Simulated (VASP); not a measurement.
# BiClO (P4/nmm) in VASP: a series of runs

Runs on BiClO. Level: r2SCAN. Tasks: single point.

All numbers are computed with VASP 6.6.1; they aren't measurements. Logs are shortened: lines on timing, memory, paths and dates and some standing lists are left out, and cuts for length are marked.

**1. The cell of the first run**

It takes space group P4/nmm (No. 129, tetragonal). Conventional cell: a = 3.820 Å, b = 3.820 Å, c = 6.931 Å, α = 90.00°, β = 90.00°, γ = 90.00°. Bi (site symmetry 4mm) has 4 O at 2.28 Å and 4 Cl at 2.98 Å within 3.0 Å. Cl (site symmetry 4mm) has 6 Bi at 2.98 to 3.75 Å and 4 O at 3.15 Å and 8 Cl at 3.32 to 3.82 Å within 3.9 Å. Within 3.0 Å of O (site symmetry -4m2) lie 4 Bi at 2.28 Å and 4 O at 2.70 Å.

**2. Single point, r2SCAN (16.85 Å³/atom)**

Contents of POSCAR:

```
BiClO
1.0
    3.8195823331      0.0000000000      0.0000000000
    0.0000000000      3.8195823331      0.0000000000
    0.0000000000      0.0000000000      6.9310894400
Bi Cl O
2 2 2
Direct
    0.0000000000      0.5000000000      0.1801710013
    0.5000000000      0.0000000000      0.8198289987
    0.0000000000      0.5000000000      0.6389597768
    0.5000000000      0.0000000000      0.3610402232
    0.0000000000      0.0000000000      0.0000000000
    0.5000000000      0.5000000000      0.0000000000
```

Contents of INCAR.step1:

```
ALGO = Normal
EDIFF = 1E-4
ENCUT = 520
GGA = PE
ISMEAR = 0
LASPH = True
LCHARG = False
LREAL = False
LWAVE = True
NBANDS = 37
NELM = 60
PREC = Accurate
SIGMA = 0.02
```

Contents of INCAR.step2:

```
ALGO = Normal
EDIFF = 1E-7
ENCUT = 520
ISIF = 2
ISMEAR = 0
ISTART = 1
LASPH = True
LCHARG = False
LMIXTAU = True
LREAL = False
LWAVE = False
METAGGA = R2SCAN
NBANDS = 37
NELM = 60
PREC = Accurate
SIGMA = 0.02
```

Contents of KPOINTS:

```
k-points
0
Gamma
  6 6 4
```

Potentials or basis: VASP PAW PBE potentials, release 64 (Bi_d, Cl, O).

On the command line:

```console
$ cat potpaw_PBE.64/Bi_d/POTCAR potpaw_PBE.64/Cl/POTCAR potpaw_PBE.64/O/POTCAR > POTCAR
$ cp INCAR.step1 INCAR
$ mpirun -np 1 vasp_std > vasp.out
$ cp INCAR.step2 INCAR
$ mpirun -np 1 vasp_std > vasp.out
```

OUTCAR:

```text
EDIFF = 1E-7
   ENCUT = 520
   ISIF = 2
   ISMEAR = 0
   ISTART = 1
   LASPH = True
   LREAL = False
   METAGGA = R2SCAN
   NELM = 60
   PREC = Accurate

 ion  position               nearest neighbor table
   1  0.000  0.500  0.180-   5 2.28   6 2.28   5 2.28   6 2.28   4 2.98   4 2.98   4 2.98   4 2.98
                             3 3.18   2 3.68   2 3.68   2 3.68   2 3.68
   2  0.500  0.000  0.820-   5 2.28   6 2.28   6 2.28   5 2.28   3 2.98   3 2.98   3 2.98   3 2.98
                             4 3.18   1 3.68   1 3.68   1 3.68   1 3.68
   3  0.000  0.500  0.639-   2 2.98   2 2.98   2 2.98   2 2.98   1 3.18
   4  0.500  0.000  0.361-   1 2.98   1 2.98   1 2.98   1 2.98   2 3.18
   5  0.000  0.000  0.000-   1 2.28   2 2.28   1 2.28   2 2.28
   6  0.500  0.500  0.000-   1 2.28   2 2.28   2 2.28   1 2.28

  LATTYP: Found a simple tetragonal cell.
 ALAT       =     3.8195823331
 C/A-ratio  =     1.8146197242

  Lattice vectors:

 A1 = (   3.8195823331,   0.0000000000,   0.0000000000)
 A2 = (   0.0000000000,   3.8195823331,   0.0000000000)
 A3 = (   0.0000000000,   0.0000000000,   6.9310894400)

Analysis of symmetry for initial positions (statically):
=====================================================================
 Subroutine PRICEL returns:
 Original cell was already a primitive cell.

 Routine SETGRP: Setting up the symmetry group for a
 simple tetragonal supercell.

 Subroutine GETGRP returns: Found 16 space group operations
 (whereof  8 operations were pure point group operations)
 out of a pool of 16 trial point group operations.

The static configuration has the point symmetry D_2d.
 The point group associated with its full space group is D_4h.

Analysis of symmetry for dynamics (positions and initial velocities):
=====================================================================
 Subroutine PRICEL returns:
 Original cell was already a primitive cell.

 Routine SETGRP: Setting up the symmetry group for a
 simple tetragonal supercell.

 Subroutine GETGRP returns: Found 16 space group operations
 (whereof  8 operations were pure point group operations)
 out of a pool of 16 trial point group operations.

The dynamic configuration has the point symmetry D_2d.
 The point group associated with its full space group is D_4h.

 Subroutine INISYM returns: Found 16 space group operations
 (whereof  8 operations are pure point group operations),
 and found     1 'primitive' translations

[... 103 lines left out ...]
   LREAL  =      F    real-space projection
   EDIFFG = 0.1E-05   stopping-criterion for IOM
   NSW    =      0    number of steps for IOM
   IBRION =     -1    ionic relax: 0-MD 1-quasi-New 2-CG
   NFREE  =      0    steps in history (QN), initial steepest desc. (CG)
   ISIF   =      2    stress and relaxation
   ISYM   =      2    0-nonsym 1-usesym 2-fastsym
   POTIM  = 0.5000    time-step for ionic-motion
   TEBEG  =    0.0;   TEEND  =   0.0 temperature during run
   PSTRESS=    0.0 pullay stress
   NELECT =      56.0000    total number of electrons
   NUPDOWN=      -1.0000    fix difference up-down
   EMIN   =  10.00;   EMAX   =-10.00  energy-range for DOS
   EFERMI =   0.00;   METHOD = LEGACY
   ISMEAR =     0;   SIGMA  =   0.02  broadening in eV -4-tet -1-fermi 0-gaus
   EFERMI_NEDOS =   21; number of points for ismear=-14 and -15
   IALGO  =     38    algorithm
   IMIX   =      4    mixing-type and parameters
     AMIX     =   0.40;   BMIX     =  1.00
     AMIX_MAG =   1.60;   BMIX_MAG =  1.00
  volume/ion in A,a.u.               =      16.85       113.73
  Fermi-wavevector in a.u.,A,eV,Ry     =   1.344394  2.540535 24.591089  1.807394
  Thomas-Fermi vector in A             =   2.472391
   LORBIT       =      0    0 simple, 1 ext, 2 COOP (PROOUT), +10 PAW based schemes
   METAGGA = R2SCAN    functional components
   LHFCALC =     F    Hartree Fock is set to
   AEXX    =    0.0000 exact exchange contribution
   IVDW    =     0    specifies the selected vdW correction
   LEPSILON=     F    determine dielectric tensor
   LRPA    =     F    only Hartree local field effects (RPA)
 non-spin polarized calculation
 Gauss-broadening in eV      SIGMA  =   0.02
  energy-cutoff  :      520.00
  volume of cell :      101.12
 maximum number of plane-waves:      2744
   NGX = 15   NGY = 15   NGZ = 25

 number of electron      55.9999989 magnetization

 Free energy of the ion-electron system (eV)
  ---------------------------------------------------
  ext. energy  EPLUGINS =         0.00000000
  ---------------------------------------------------
  free energy    TOTEN  =      -149.16405596 eV

  energy without entropy =     -149.16405596  energy(sigma->0) =     -149.16405596

 E-fermi :   5.9691     XC(G=0): -11.4691

 val. band max:        5.7981885825   @ k =   0.3333   0.0000   0.5000
 cond. band min:       8.9785529402   @ k =   0.0000   0.0000   0.5000
 fundamental gap:      3.1803643577
 Fermi energy:         5.9691324962

 k-point     1 :       0.0000    0.0000    0.0000
  band No.  band energies     occupation
      1     -16.8726      2.00000
      2     -16.5645      2.00000
      3     -16.5527      2.00000
      4     -16.5527      2.00000
      5     -16.5306      2.00000
      6     -16.4894      2.00000
[... 949 lines left out ...]
     36      17.0728      0.00000
     37      18.0588      0.00000

 [... further k-points ...]

------------------------ aborting loop because EDIFF is reached ----------------------------------------

  FORCE on cell =-STRESS in cart. coord.  units (eV):
  Direction    XX          YY          ZZ          XY          YZ          ZX
  --------------------------------------------------------------------------------------
  -------------------------------------------------------------------------------------
  Total        6.3301390      6.3301390      6.3156057      0.0000000     -0.0000000      0.0000000
  in kB      100.2976075    100.2976075    100.0673355      0.0000000     -0.0000000      0.0000000
  external PRESSURE =     100.2208502 kB  Pullay stress =       0.0000000 kB

 VOLUME and BASIS-vectors are now :
 -----------------------------------------------------------------------------
  energy-cutoff  :      520.00
  volume of cell :      101.12
      direct lattice vectors                 reciprocal lattice vectors
     3.819582333  0.000000000  0.000000000     0.261808730  0.000000000  0.000000000
     0.000000000  3.819582333  0.000000000     0.000000000  0.261808730  0.000000000
     0.000000000  0.000000000  6.931089440     0.000000000  0.000000000  0.144277463

 POSITION                                       TOTAL-FORCE (eV/Angst)
 -----------------------------------------------------------------------------------
      0.00000      1.90979      1.24878        -0.000000      0.000000      0.119697
      1.90979      0.00000      5.68231         0.000000      0.000000     -0.119697
      0.00000      1.90979      4.42869        -0.000000     -0.000000     -0.012022
      1.90979      0.00000      2.50240         0.000000      0.000000      0.012022
      0.00000      0.00000      0.00000         0.000000      0.000000      0.000000
      1.90979      1.90979      0.00000         0.000000     -0.000000      0.000000
 -----------------------------------------------------------------------------------
    total drift:                                0.000000      0.000000      0.000000

  FREE ENERGIE OF THE ION-ELECTRON SYSTEM (eV)
  ---------------------------------------------------
  free  energy   TOTEN  =      -149.1640559573 eV

  energy  without entropy=     -149.1640559573  energy(sigma->0) =     -149.16405596
```

Run time: 2.6 min. Hardware: 1 thread of Intel Xeon 6975P-C (Granite Rapids), shared host; peak memory 0.26 GiB.

What came out:

- Free energy: -149.1641 eV
- Pressure: 10.0 GPa
- Largest force: 0.120 eV/Å
- Band gap on the k mesh: 3.18 eV (least direct gap 3.44 eV)

Forces in eV/Å, atoms in the order of the input:
```
Bi   0.000  0.000  0.120
Bi   0.000  0.000 -0.120
Cl   0.000  0.000 -0.012
Cl   0.000  0.000  0.012
O    0.000  0.000  0.000
O    0.000  0.000  0.000
```

Caveat: the cell stands under pressure; the PAW data sets were made with another functional, which shifts forces and pressure a little; spin-orbit coupling is left out, which moves the levels of the heavy elements.

(Part 1 of 2 ends here.)
